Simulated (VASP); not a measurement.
# Si (Fd-3m) in VASP: further runs

One crystal, Si, is run at these levels: PBE; tasks: G0W0 quasiparticle levels.

Everything below comes from runs of VASP 6.6.1. Logs are shortened: lines on timing, memory, paths and dates and some standing lists are left out, and cuts for length are marked.

## (1) The structure

It takes space group Fd-3m (No. 227, cubic). Conventional cell: a = 5.444 Å, b = 5.444 Å, c = 5.444 Å, α = 90.00°, β = 90.00°, γ = 90.00°. Around Si (site symmetry -43m) lie 4 Si at 2.36 Å.

## (2) G0W0 quasiparticle levels, PBE

POSCAR

```
Si
1.0
    0.0000000000      2.7218511865      2.7218511865
    2.7218511865      0.0000000000      2.7218511865
    2.7218511865      2.7218511865      0.0000000000
Si
2
Direct
    0.5000000000      0.5000000000      0.5000000000
    0.7500000000      0.7500000000      0.7500000000
```

INCAR.step1

```
PREC = Accurate
ENCUT = 450
EDIFF = 1E-8
ISMEAR = 0
SIGMA = 0.01
LREAL = False
LASPH = True
NELM = 60
ALGO = Normal
LWAVE = True
LCHARG = False
GGA = PE
```

INCAR.step2

```
PREC = Accurate
ENCUT = 450
EDIFF = 1E-8
ISMEAR = 0
SIGMA = 0.01
LREAL = False
LASPH = True
NELM = 1
ALGO = Exact
LWAVE = True
LCHARG = False
GGA = PE
NBANDS = 245
LOPTICS = True
ISTART = 1
```

INCAR.step3

```
PREC = Accurate
ENCUT = 450
EDIFF = 1E-8
ISMEAR = 0
SIGMA = 0.01
LREAL = False
LASPH = True
ALGO = EVGW0
LWAVE = False
LCHARG = False
GGA = PE
NELMGW = 1
NBANDS = 245
ENCUTGW = 150
NOMEGA = 48
PRECFOCK = Fast
ISTART = 1
NBANDSGW = 12
```

KPOINTS

```
regular mesh
0
Gamma
  3 3 3
```

Potentials or basis: VASP PAW PBE potentials, release 64 (Si_GW).

On the command line:

```bash
> cat potpaw_PBE.64/Si_GW/POTCAR > POTCAR
> cp INCAR.step1 INCAR
> mpirun -np 1 vasp_std > vasp.out
> cp INCAR.step2 INCAR
> mpirun -np 1 vasp_std > vasp.out
> cp INCAR.step3 INCAR
> mpirun -np 1 vasp_std > vasp.out
```

OUTCAR:

```text
PREC = Accurate
   ENCUT = 450
   EDIFF = 1E-8
   ISMEAR = 0
   LREAL = False
   LASPH = True
   GGA = PE
   NELMGW = 1
   ENCUTGW = 150
   PRECFOCK = Fast
   ISTART = 1

 Found      4 irreducible k-points:

 Following reciprocal coordinates:
            Coordinates               Weight
  0.000000  0.000000  0.000000      1.000000
  0.333333  0.000000  0.000000      8.000000
  0.333333  0.333333  0.000000      6.000000
 -0.333333  0.333333  0.000000     12.000000
   k-points           NKPTS =      4   k-points in BZ     NKDIM =     27   number of bands    NBANDS=    245
   number of dos      NEDOS =    301   number of ions     NIONS =      2
   total plane-waves  NPLWV =  21952
   dimension x,y,z NGX =    28 NGY =   28 NGZ =   28
   dimension x,y,z NGXF=    56 NGYF=   56 NGZF=   56
   ions per type =               2
   NGX,Y,Z   is equivalent  to a cutoff of  12.09, 12.09, 12.09 a.u.
   NGXF,Y,Z  is equivalent  to a cutoff of  24.19, 24.19, 24.19 a.u.
 SYSTEM =  unknown system
   PREC   = accura    normal or accurate (medium, high low for compatibility)
   ISTART =      1    job   : 0-new  1-cont  2-samecut
   ICHARG =      0    charge: 1-file 2-atom 10-const
   ISPIN  =      1    spin polarized calculation?
   LNONCOLLINEAR =      F non collinear calculations
   LSORBIT =      F    spin-orbit coupling
   LASPH  =      T    aspherical Exc in radial PAW
   ENCUT  =  450.0 eV  33.07 Ry    5.75 a.u.   6.66  6.66  6.66*2*pi/ulx,y,z
   NELM   =     60;   NELMIN=  2; NELMDL=  0     # of ELM steps
   EDIFF  = 0.1E-07   stopping-criterion for ELM
   LREAL  =      F    real-space projection
   EDIFFG = 0.1E-06   stopping-criterion for IOM
   NSW    =      0    number of steps for IOM
   IBRION =     -1    ionic relax: 0-MD 1-quasi-New 2-CG
   NFREE  =      0    steps in history (QN), initial steepest desc. (CG)
   ISIF   =      0    stress and relaxation
   ISYM   =      3    0-nonsym 1-usesym 2-fastsym
   POTIM  = 0.5000    time-step for ionic-motion
   TEBEG  =    0.0;   TEEND  =   0.0 temperature during run
   PSTRESS=    0.0 pullay stress
   NELECT =       8.0000    total number of electrons
   NUPDOWN=      -1.0000    fix difference up-down
   EMIN   =  10.00;   EMAX   =-10.00  energy-range for DOS
   EFERMI =   0.00;   METHOD = LEGACY
   ISMEAR =     0;   SIGMA  =   0.01  broadening in eV -4-tet -1-fermi 0-gaus
   EFERMI_NEDOS =   21; number of points for ismear=-14 and -15
   IALGO  =     38    algorithm
   IMIX   =      4    mixing-type and parameters
     AMIX     =   0.40;   BMIX     =  1.00
     AMIX_MAG =   1.60;   BMIX_MAG =  1.00
  volume/ion in A,a.u.               =      20.16       136.08
  Fermi-wavevector in a.u.,A,eV,Ry     =   0.954766  1.804247 12.402783  0.911579
  Thomas-Fermi vector in A             =   2.083543
   LORBIT       =      0    0 simple, 1 ext, 2 COOP (PROOUT), +10 PAW based schemes
   GGA     = PE    functional components
   LHFCALC =     T    Hartree Fock is set to
   PRECFOCK=fast      Normal, Fast or Accurate (Low or Medium for compatibility)
   ENCUT4O =  -1.0   cutoff for four orbital integrals eV
   NKREDX  =     1    reduce k-point grid by
   NKREDY  =     1    reduce k-point grid by
   NKREDZ  =     1    reduce k-point grid by
   AEXX    =    1.0000 exact exchange contribution
   HFSCREEN=    0.0000 screening length (either q_TF or 0.3 A-1)
   HFSCREENC=   0.0000 screening length for correlation (either q_TF or 0.3 A-1)
   ENCUTFOCK=  -1.0 apply spherical cutoff to Coloumb kernel
   IVDW    =     0    specifies the selected vdW correction
   LEPSILON=     F    determine dielectric tensor
   LRPA    =     F    only Hartree local field effects (RPA)
   LRPAFORCE           =     F    calculate RPA forces
   ENCUTGW             = 150.0    cutoff for response function in eV
   ENCUTGWSOFT         = 120.0    soft cutoff for Coulomb kernel in GW response function in eV
   ENCUTLF             =  -1.0    cutoff for local field effects
   NELMGW              =     1    number of iterations in solving QP/BSE equation
   NELMHF              =     1    number of iterations in the inner HF iteration
   NKREDLFX            =     1    NKREDLFY  =   1   NKREDLFZ  =   1
 non-spin polarized calculation
 Gauss-broadening in eV      SIGMA  =   0.01
  energy-cutoff  :      450.00
  volume of cell :       40.33
 maximum number of plane-waves:       893
 NGX is ok and might be reduce to    28
  NGX = 16; NGY = 16; NGZ = 16
   NGX = 13   NGY = 13   NGZ = 13
 maximum number of plane-waves:       172

 QP shifts <psi_nk| G(iteration)W_0 |psi_nk>: iteration 1
 for sc-GW calculations column KS-energies equals QP-energies in previous step
 and V_xc(KS)=  KS-energies - (<T + V_ion + V_H > + <T+V_H+V_ion>^1  + <V_x>^1)

 k-point   1 :       0.0000    0.0000    0.0000
  band No.  KS-energies  QP-energies   sigma(KS)   V_xc(KS)     V^pw_x(r,r')   Z            occupation Imag(sigma)

      1      -6.4325      -7.1266     -11.3343     -10.4342     -17.4248       0.7711       2.0000       1.2785
      2       5.5010       4.9040     -12.2101     -11.4221     -13.4294       0.7575       2.0000      -0.0244
      3       5.5010       4.9040     -12.2101     -11.4221     -13.4294       0.7575       2.0000      -0.0244
      4       5.5010       4.9040     -12.2101     -11.4221     -13.4294       0.7575       2.0000      -0.0244
      5       8.0158       8.0777      -9.9898     -10.0709      -5.3656       0.7639       0.0000      -0.1814
      6       8.0158       8.0777      -9.9898     -10.0709      -5.3656       0.7639       0.0000      -0.1814
      7       8.0158       8.0777      -9.9898     -10.0709      -5.3656       0.7639       0.0000      -0.1814
      8       8.7867       8.9897     -10.7663     -11.0339      -5.5737       0.7587       0.0000      -0.2043
      9      13.1689      13.3439      -9.7538      -9.9879      -4.1513       0.7477       0.0000      -0.2780
     10      13.1689      13.3439      -9.7538      -9.9879      -4.1513       0.7477       0.0000      -0.2780
     11      13.4319      13.1082      -8.0095      -7.6090      -2.4805       0.8084       0.0000      -0.4037
     12      16.6688      16.4398      -8.5470      -8.2483      -2.1676       0.7668       0.0000      -0.6782

 k-point   2 :       0.3333    0.0000    0.0000
  band No.  KS-energies  QP-energies   sigma(KS)   V_xc(KS)     V^pw_x(r,r')   Z            occupation Imag(sigma)

      1      -5.0623      -5.6436     -11.4159     -10.5993     -17.0078       0.7118       2.0000       0.9356
      2       0.1680      -0.4679     -11.3786     -10.5202     -14.3244       0.7407       2.0000       0.1782
      3       4.4958       3.9013     -11.9414     -11.1531     -13.4034       0.7541       2.0000      -0.0111
      4       4.4958       3.9013     -11.9414     -11.1531     -13.4034       0.7541       2.0000      -0.0111
      5       7.2191       7.2586     -10.0510     -10.1028      -5.4756       0.7615       0.0000      -0.1621
      6       8.9604       9.0159      -9.7943      -9.8666      -4.9457       0.7674       0.0000      -0.2196
      7       8.9604       9.0159      -9.7943      -9.8666      -4.9457       0.7674       0.0000      -0.2196
      8      13.3234      13.1551      -9.0773      -8.8577      -3.1419       0.7666       0.0000      -0.4274
      9      13.4336      13.4739      -9.7352      -9.7882      -3.9518       0.7607       0.0000      -0.3871
     10      13.4336      13.4739      -9.7352      -9.7882      -3.9518       0.7607       0.0000      -0.3871
     11      14.5657      14.4781      -9.2724      -9.1562      -3.3876       0.7538       0.0000      -0.4073
     12      19.0513      18.8886      -9.4293      -9.2111      -2.6653       0.7456       0.0000      -0.7872

 k-point   3 :       0.3333    0.3333    0.0000
  band No.  KS-energies  QP-energies   sigma(KS)   V_xc(KS)     V^pw_x(r,r')   Z            occupation Imag(sigma)

      1      -4.5371      -5.1310     -11.4590     -10.6186     -16.7869       0.7067       2.0000       0.8236
      2       0.4886      -0.1235     -11.9685     -11.1432     -14.8598       0.7416       2.0000       0.1561
      3       3.0777       2.4558     -11.5386     -10.7048     -13.4407       0.7459       2.0000       0.0006
      4       3.0777       2.4558     -11.5386     -10.7048     -13.4407       0.7459       2.0000       0.0006
      5       6.2001       6.1319      -9.2478      -9.1598      -5.0102       0.7742       0.0000      -0.1511
      6       7.4600       7.4036      -8.9513      -8.8784      -4.3832       0.7731       0.0000      -0.1748
      7      12.7127      12.8170     -10.5689     -10.7080      -4.7382       0.7494       0.0000      -0.3900
      8      12.7127      12.8170     -10.5689     -10.7080      -4.7382       0.7494       0.0000      -0.3900
      9      15.2618      15.4184     -10.7426     -10.9514      -4.4190       0.7501       0.0000      -0.4663
     10      15.3039      15.4341      -9.8674     -10.0353      -3.7360       0.7753       0.0000      -0.4699
     11      18.5419      18.3338      -9.1463      -8.8703      -2.5853       0.7539       0.0000      -0.7246
     12      18.8973      18.8702     -10.0939     -10.0577      -2.8971       0.7507       0.0000      -0.9957

 k-point   4 :      -0.3333    0.3333    0.0000
  band No.  KS-energies  QP-energies   sigma(KS)   V_xc(KS)     V^pw_x(r,r')   Z            occupation Imag(sigma)

      1      -3.1838      -3.7788     -11.7355     -10.9016     -16.4741       0.7136       2.0000       0.5952
      2      -1.2644      -1.8742     -11.7346     -10.8864     -15.5005       0.7189       2.0000       0.3200
      3       1.0888       0.4383     -10.7177      -9.8453     -12.9795       0.7456       2.0000       0.0795
      4       3.3836       2.7623     -11.6432     -10.8165     -13.4271       0.7516       2.0000      -0.0059
      5       7.0350       6.9910      -9.2011      -9.1442      -4.7336       0.7730       0.0000      -0.1661
      6      11.2761      11.2011      -9.7993      -9.7014      -4.5675       0.7663       0.0000      -0.2965
      7      11.9137      12.0249     -10.1027     -10.2516      -4.3400       0.7472       0.0000      -0.3720
      8      12.5261      12.6040     -10.4017     -10.5050      -4.6738       0.7548       0.0000      -0.3697
      9      12.8638      12.9464     -10.1492     -10.2605      -4.1378       0.7421       0.0000      -0.4073
     10      13.1278      13.1286      -9.7474      -9.7484      -4.1666       0.7733       0.0000      -0.3839
     11      19.8065      19.5941      -8.9412      -8.6604      -2.3238       0.7563       0.0000      -0.8024
     12      20.3688      20.0896      -8.5405      -8.1740      -2.0224       0.7617       0.0000      -0.8554
```

Run time: 55 s. Hardware: 1 thread of AMD EPYC 7R13 (Zen 3), shared host; peak memory 0.24 GiB.

These settings aren't checked as converged: the numbers below hold their error.

What came out:

- Band gap on the k mesh, mean-field level: 0.70 eV, indirect (least direct gap 2.51 eV)
- Quasiparticle gap: 1.23 eV
- Least direct quasiparticle gap: 3.17 eV

Caveat: the k mesh is coarse (spacing up to 0.67 Å⁻¹), so the values aren't converged; bands, screening cutoff and mesh are small and nothing is extrapolated, so the quasiparticle values aren't converged; an odd mesh through Γ misses points on the zone boundary, where band edges often lie.

(Continued in part 2 of 2.)
